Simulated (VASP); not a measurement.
# In4Te3 in VASP: notebook

One slab, In4Te3, is run at these levels: PBE; tasks: work function.

Program: VASP 6.6.1. These are calculated values, not measurements. Logs are shortened: lines on timing, memory, paths and dates and some standing lists are left out, and cuts for length are marked.

## (1) The structure

The cell holds a slab with vacuum, 7 atoms: a = 3.610 Å, b = 3.610 Å, c = 25.830 Å, α = 90.00°, β = 90.00°, γ = 90.00°.

## (2) Work function, PBE

Contents of INCAR:

```
PREC = Accurate
ENCUT = 520
EDIFF = 1E-7
ISMEAR = -1
SIGMA = 0.05
LREAL = F
LASPH = T
NELM = 60
ALGO = Normal
ISIF = 2
LWAVE = F
LCHARG = F
LDIPOL = T
IDIPOL = 3
DIPOL = 0.5 0.5 0.500
GGA = PE
EFIELD = -0.3
LVHAR = T
LVACPOTAV = T
```

Contents of KPOINTS:

```
Automatic mesh
0
Gamma
  7 7 1
```

Contents of POSCAR:

```
In4Te3
1.0
    3.6100000000      0.0000000000      0.0000000000
    0.0000000000      3.6100000000      0.0000000000
    0.0000000000      0.0000000000     25.8300000000
In Te
4 3
Direct
    0.0000000000      0.0000000000      0.2903600465
    0.0000000000      0.0000000000      0.4301200155
    0.0000000000      0.0000000000      0.5698799845
    0.0000000000      0.0000000000      0.7096399535
    0.5000000000      0.5000000000      0.3602400310
    0.5000000000      0.5000000000      0.5000000000
    0.5000000000      0.5000000000      0.6397599690
```

Potentials or basis: VASP PAW PBE potentials, release 64 (In_d, Te).

On the command line:

```
$ cat potpaw_PBE.64/In_d/POTCAR potpaw_PBE.64/Te/POTCAR > POTCAR
$ mpirun -np 1 vasp_std > vasp.out
```

OUTCAR:

```text
PREC = Accurate
   ENCUT = 520
   EDIFF = 1E-7
   ISMEAR = -1
   LREAL = F
   LASPH = T
   NELM = 60
   ISIF = 2
   GGA = PE

 ion  position               nearest neighbor table
   1  0.000  0.000  0.290-   5 3.13   5 3.13   5 3.13   5 3.13   2 3.61
   2  0.000  0.000  0.430-   5 3.13   6 3.13   5 3.13   6 3.13   5 3.13   6 3.13   5 3.13   6 3.13
                             3 3.61   1 3.61
   3  0.000  0.000  0.570-   6 3.13   7 3.13   6 3.13   7 3.13   6 3.13   7 3.13   6 3.13   7 3.13
                             2 3.61   4 3.61
   4  0.000  0.000  0.710-   7 3.13   7 3.13   7 3.13   7 3.13   3 3.61
   5  0.500  0.500  0.360-   2 3.13   2 3.13   2 3.13   2 3.13   1 3.13   1 3.13   1 3.13   1 3.13
                             6 3.61
   6  0.500  0.500  0.500-   2 3.13   3 3.13   2 3.13   3 3.13   2 3.13   3 3.13   2 3.13   3 3.13
                             5 3.61   7 3.61
   7  0.500  0.500  0.640-   3 3.13   3 3.13   3 3.13   3 3.13   4 3.13   4 3.13   4 3.13   4 3.13
                             6 3.61

  LATTYP: Found a simple tetragonal cell.
 ALAT       =     3.6100000000
 C/A-ratio  =     7.1551246537

  Lattice vectors:

 A1 = (   3.6100000000,   0.0000000000,   0.0000000000)
 A2 = (   0.0000000000,   3.6100000000,   0.0000000000)
 A3 = (   0.0000000000,   0.0000000000,  25.8300000000)

Analysis of symmetry for initial positions (statically):
=====================================================================
 Subroutine PRICEL returns:
 Original cell was already a primitive cell.

 Routine SETGRP: Setting up the symmetry group for a
 simple tetragonal supercell.

 Subroutine GETGRP returns: Found 16 space group operations
 (whereof 16 operations were pure point group operations)
 out of a pool of 16 trial point group operations.

The static configuration has the point symmetry D_4h.

Analysis of symmetry for dynamics (positions and initial velocities):
=====================================================================
 An external electric field (EFIELD) may reduce the allowed symmetry operations
 Subroutine PRICEL returns:
 Original cell was already a primitive cell.

 Routine SETGRP: Setting up the symmetry group for a
 simple tetragonal supercell.

 Subroutine GETGRP returns: Found  8 space group operations
 (whereof  8 operations were pure point group operations)
 out of a pool of 16 trial point group operations.

The dynamic configuration has the point symmetry C_4v.
[... 91 lines left out ...]
   LASPH  =      T    aspherical Exc in radial PAW
   ENCUT  =  520.0 eV  38.22 Ry    6.18 a.u.   6.71  6.71 48.03*2*pi/ulx,y,z
   NELM   =     60;   NELMIN=  2; NELMDL= -5     # of ELM steps
   EDIFF  = 0.1E-06   stopping-criterion for ELM
   LREAL  =      F    real-space projection
[... 7 lines left out ...]
   TEBEG  =    0.0;   TEEND  =   0.0 temperature during run
   PSTRESS=    0.0 pullay stress
   NELECT =      70.0000    total number of electrons
   NUPDOWN=      -1.0000    fix difference up-down
   EMIN   =  10.00;   EMAX   =-10.00  energy-range for DOS
   EFERMI =   0.00;   METHOD = LEGACY
   ISMEAR =    -1;   SIGMA  =   0.05  broadening in eV -4-tet -1-fermi 0-gaus
   EFERMI_NEDOS =   21; number of points for ismear=-14 and -15
   IALGO  =     38    algorithm
   IMIX   =      4    mixing-type and parameters
     AMIX     =   0.40;   BMIX     =  1.00
     AMIX_MAG =   1.60;   BMIX_MAG =  1.00
  volume/ion in A,a.u.               =      48.09       324.52
  Fermi-wavevector in a.u.,A,eV,Ry     =   0.969902  1.832849 12.799138  0.940710
  Thomas-Fermi vector in A             =   2.099993
   LORBIT       =      0    0 simple, 1 ext, 2 COOP (PROOUT), +10 PAW based schemes
   GGA     = PE    functional components
   LHFCALC =     F    Hartree Fock is set to
   AEXX    =    0.0000 exact exchange contribution
   IVDW    =     0    specifies the selected vdW correction
   LEPSILON=     F    determine dielectric tensor
   LRPA    =     F    only Hartree local field effects (RPA)
 non-spin polarized calculation
  energy-cutoff  :      520.00
  volume of cell :      336.62
 maximum number of plane-waves:      9100
 NGX is ok and might be reduce to    28
   NGX = 13   NGY = 13   NGZ = 97

 number of electron      69.9999962 magnetization

 dipolmoment           0.000000      0.000000     -0.302240 electrons x Angstroem

 Free energy of the ion-electron system (eV)
  ---------------------------------------------------
  ext. energy  EPLUGINS =         0.00000000
  ---------------------------------------------------
  free energy    TOTEN  =       -18.88306221 eV

  energy without entropy =      -18.85088319  energy(sigma->0) =      -18.86697270

 E-fermi :   2.6225     XC(G=0):  -6.0339

 val. band max:        2.5407636182   @ k =   0.2857   0.1429   0.0000
 cond. band min:       2.6745242430   @ k =   0.2857   0.0000   0.0000
 fundamental gap:      0.1337606248
 Fermi energy:         2.6225043087

 k-point     1 :       0.0000    0.0000    0.0000
  band No.  band energies     occupation
      1     -12.2526      2.00000
      2     -12.2388      2.00000
      3     -12.2136      2.00000
      4     -12.1410      2.00000
      5     -12.1280      2.00000
      6     -12.1280      2.00000
[... 439 lines left out ...]
     41       3.9371      0.00000
     42       4.3820      0.00000

------------------------ aborting loop because EDIFF is reached ----------------------------------------

  FORCE on cell =-STRESS in cart. coord.  units (eV):
  Direction    XX          YY          ZZ          XY          YZ          ZX
  --------------------------------------------------------------------------------------
  -------------------------------------------------------------------------------------
  Total       11.5624898     11.5624898     11.2142902      0.0000000      0.0000000      0.0000000
  in kB       55.0329931     55.0329931     53.3756972      0.0000000      0.0000000      0.0000000
  external PRESSURE =      54.4805612 kB  Pullay stress =       0.0000000 kB

 VOLUME and BASIS-vectors are now :
 -----------------------------------------------------------------------------
  energy-cutoff  :      520.00
  volume of cell :      336.62
      direct lattice vectors                 reciprocal lattice vectors
     3.610000000  0.000000000  0.000000000     0.277008310  0.000000000  0.000000000
     0.000000000  3.610000000  0.000000000     0.000000000  0.277008310  0.000000000
     0.000000000  0.000000000 25.830000000     0.000000000  0.000000000  0.038714673

 POSITION                                       TOTAL-FORCE (eV/Angst)
 -----------------------------------------------------------------------------------
      0.00000      0.00000      7.50000         0.000000     -0.000000     -0.776421
      0.00000      0.00000     11.11000         0.000000     -0.000000      0.062894
      0.00000      0.00000     14.72000        -0.000000     -0.000000     -0.050745
      0.00000      0.00000     18.33000         0.000000     -0.000000      0.823444
      1.80500      1.80500      9.30500         0.000000     -0.000000     -0.432592
      1.80500      1.80500     12.91500         0.000000      0.000000      0.008549
      1.80500      1.80500     16.52500         0.000000      0.000000      0.364870
 -----------------------------------------------------------------------------------
    total drift:                               -0.000000     -0.000000      0.000117

  FREE ENERGIE OF THE ION-ELECTRON SYSTEM (eV)
  ---------------------------------------------------
  free  energy   TOTEN  =       -18.8830622052 eV

  energy  without entropy=      -18.8508831857  energy(sigma->0) =      -18.86697270
```

Run time: 11 min. Hardware: 1 thread of Intel Xeon Platinum 8259CL at 2.50GHz (Skylake/Cascade Lake), shared host; peak memory 0.45 GiB.

What came out:

| Quantity | Value |
| --- | --- |
| Free energy | -18.8831 eV |
| Largest force | 0.823 eV/Å |
| Band gap on the k mesh | none (metal or under the smearing width) |

Forces in eV/Å, atoms in the order of the input:
```
In   0.000  0.000 -0.776
In   0.000  0.000  0.063
In   0.000  0.000 -0.051
In   0.000  0.000  0.823
Te   0.000  0.000 -0.433
Te   0.000  0.000  0.009
Te   0.000  0.000  0.365
```

Levels at points of the mesh, in eV from the Fermi level:
| k point | band 33 | band 34 | band 35 | band 36 | band 37 | band 38 |
| --- | --- | --- | --- | --- | --- | --- |
| (0.00, 0.00, 0.00) | -0.43 | -0.39 | -0.39 | 0.40 | 1.38 | 2.84 |

The run has no spin-orbit coupling, so splittings on Te are missing.

## (3) Work function, PBE

INCAR: that of step 2 with these lines changed.

```diff
@@ -16,3 +16,3 @@
 GGA = PE
-EFIELD = -0.3
+EFIELD = -0.1
 LVHAR = T
```

KPOINTS is that of step 2.

POSCAR is that of step 2.

Potentials or basis: VASP PAW PBE potentials, release 64 (In_d, Te).

On the command line:

```
$ cat potpaw_PBE.64/In_d/POTCAR potpaw_PBE.64/Te/POTCAR > POTCAR
$ mpirun -np 1 vasp_std > vasp.out
```

OUTCAR:

```text
PREC = Accurate
   ENCUT = 520
   EDIFF = 1E-7
   ISMEAR = -1
   LREAL = F
   LASPH = T
   NELM = 60
   ISIF = 2
   GGA = PE

 ion  position               nearest neighbor table
   1  0.000  0.000  0.290-   5 3.13   5 3.13   5 3.13   5 3.13   2 3.61
   2  0.000  0.000  0.430-   5 3.13   6 3.13   5 3.13   6 3.13   5 3.13   6 3.13   5 3.13   6 3.13
                             3 3.61   1 3.61
   3  0.000  0.000  0.570-   6 3.13   7 3.13   6 3.13   7 3.13   6 3.13   7 3.13   6 3.13   7 3.13
                             2 3.61   4 3.61
   4  0.000  0.000  0.710-   7 3.13   7 3.13   7 3.13   7 3.13   3 3.61
   5  0.500  0.500  0.360-   2 3.13   2 3.13   2 3.13   2 3.13   1 3.13   1 3.13   1 3.13   1 3.13
                             6 3.61
   6  0.500  0.500  0.500-   2 3.13   3 3.13   2 3.13   3 3.13   2 3.13   3 3.13   2 3.13   3 3.13
                             5 3.61   7 3.61
   7  0.500  0.500  0.640-   3 3.13   3 3.13   3 3.13   3 3.13   4 3.13   4 3.13   4 3.13   4 3.13
                             6 3.61

  LATTYP: Found a simple tetragonal cell.
 ALAT       =     3.6100000000
 C/A-ratio  =     7.1551246537

  Lattice vectors:

 A1 = (   3.6100000000,   0.0000000000,   0.0000000000)
 A2 = (   0.0000000000,   3.6100000000,   0.0000000000)
 A3 = (   0.0000000000,   0.0000000000,  25.8300000000)

Analysis of symmetry for initial positions (statically):
=====================================================================
 Subroutine PRICEL returns:
 Original cell was already a primitive cell.

 Routine SETGRP: Setting up the symmetry group for a
 simple tetragonal supercell.

 Subroutine GETGRP returns: Found 16 space group operations
 (whereof 16 operations were pure point group operations)
 out of a pool of 16 trial point group operations.

The static configuration has the point symmetry D_4h.

Analysis of symmetry for dynamics (positions and initial velocities):
=====================================================================
[... 133 lines left out ...]
   AEXX    =    0.0000 exact exchange contribution
   IVDW    =     0    specifies the selected vdW correction
   LEPSILON=     F    determine dielectric tensor
   LRPA    =     F    only Hartree local field effects (RPA)
 non-spin polarized calculation
  energy-cutoff  :      520.00
  volume of cell :      336.62
 maximum number of plane-waves:      9100
 NGX is ok and might be reduce to    28
   NGX = 13   NGY = 13   NGZ = 97

 dipolmoment           0.000000      0.000000      0.252014 electrons x Angstroem

 number of electron      69.9999962 magnetization

 dipolmoment           0.000000      0.000000     -0.100705 electrons x Angstroem

 Free energy of the ion-electron system (eV)
  ---------------------------------------------------
  ext. energy  EPLUGINS =         0.00000000
  ---------------------------------------------------
  free energy    TOTEN  =       -18.84277727 eV

  energy without entropy =      -18.81059906  energy(sigma->0) =      -18.82668817

 E-fermi :   2.6281     XC(G=0):  -6.0212

 val. band max:        2.5464159035   @ k =   0.4286   0.0000   0.0000
 cond. band min:       2.6799623522   @ k =   0.2857   0.0000   0.0000
 fundamental gap:      0.1335464487
 Fermi energy:         2.6280897097

 k-point     1 :       0.0000    0.0000    0.0000
  band No.  band energies     occupation
      1     -12.2441      2.00000
      2     -12.2362      2.00000
      3     -12.2076      2.00000
      4     -12.1357      2.00000
      5     -12.1217      2.00000
      6     -12.1217      2.00000
[... 439 lines left out ...]
     41       3.9426      0.00000
     42       4.3874      0.00000

------------------------ aborting loop because EDIFF is reached ----------------------------------------

  FORCE on cell =-STRESS in cart. coord.  units (eV):
  Direction    XX          YY          ZZ          XY          YZ          ZX
  --------------------------------------------------------------------------------------
  -------------------------------------------------------------------------------------
  Total       11.5461426     11.5461426     11.2472109      0.0000000      0.0000000      0.0000000
  in kB       54.9551871     54.9551871     53.5323872      0.0000000      0.0000000      0.0000000
  external PRESSURE =      54.4809205 kB  Pullay stress =       0.0000000 kB

 VOLUME and BASIS-vectors are now :
 -----------------------------------------------------------------------------
  energy-cutoff  :      520.00
  volume of cell :      336.62
      direct lattice vectors                 reciprocal lattice vectors
     3.610000000  0.000000000  0.000000000     0.277008310  0.000000000  0.000000000
     0.000000000  3.610000000  0.000000000     0.000000000  0.277008310  0.000000000
     0.000000000  0.000000000 25.830000000     0.000000000  0.000000000  0.038714673

 POSITION                                       TOTAL-FORCE (eV/Angst)
 -----------------------------------------------------------------------------------
      0.00000      0.00000      7.50000         0.000000     -0.000000     -0.789656
      0.00000      0.00000     11.11000         0.000000     -0.000000      0.059215
      0.00000      0.00000     14.72000        -0.000000     -0.000000     -0.055136
      0.00000      0.00000     18.33000        -0.000000     -0.000000      0.805422
      1.80500      1.80500      9.30500        -0.000000      0.000000     -0.410032
      1.80500      1.80500     12.91500        -0.000000      0.000000      0.002863
      1.80500      1.80500     16.52500        -0.000000     -0.000000      0.387324
 -----------------------------------------------------------------------------------
    total drift:                               -0.000000     -0.000000      0.000040

  FREE ENERGIE OF THE ION-ELECTRON SYSTEM (eV)
  ---------------------------------------------------
  free  energy   TOTEN  =       -18.8427772712 eV

  energy  without entropy=      -18.8105990594  energy(sigma->0) =      -18.82668817

 vacuum level on the upper side and lower side of the slab         7.115         6.327
```

It took 5.6 min on 1 thread of Intel Xeon Platinum 8259CL at 2.50GHz (Skylake/Cascade Lake), shared host; peak memory 0.44 GiB.

Results:

| Item | Value |
| --- | --- |
| Free energy | -18.8428 eV |
| Largest force | 0.805 eV/Å |
| Band gap on the k mesh | none (metal or under the smearing width) |
| Work function of the upper face | 4.49 eV |
| Work function of the lower face | 3.70 eV |

Forces in eV/Å, atoms in the order of the input:
```
In   0.000  0.000 -0.790
In   0.000  0.000  0.059
In   0.000  0.000 -0.055
In   0.000  0.000  0.805
Te   0.000  0.000 -0.410
Te   0.000  0.000  0.003
Te   0.000  0.000  0.387
```

The run has no spin-orbit coupling, so splittings on Te are missing.

[end of part 1 of 2]
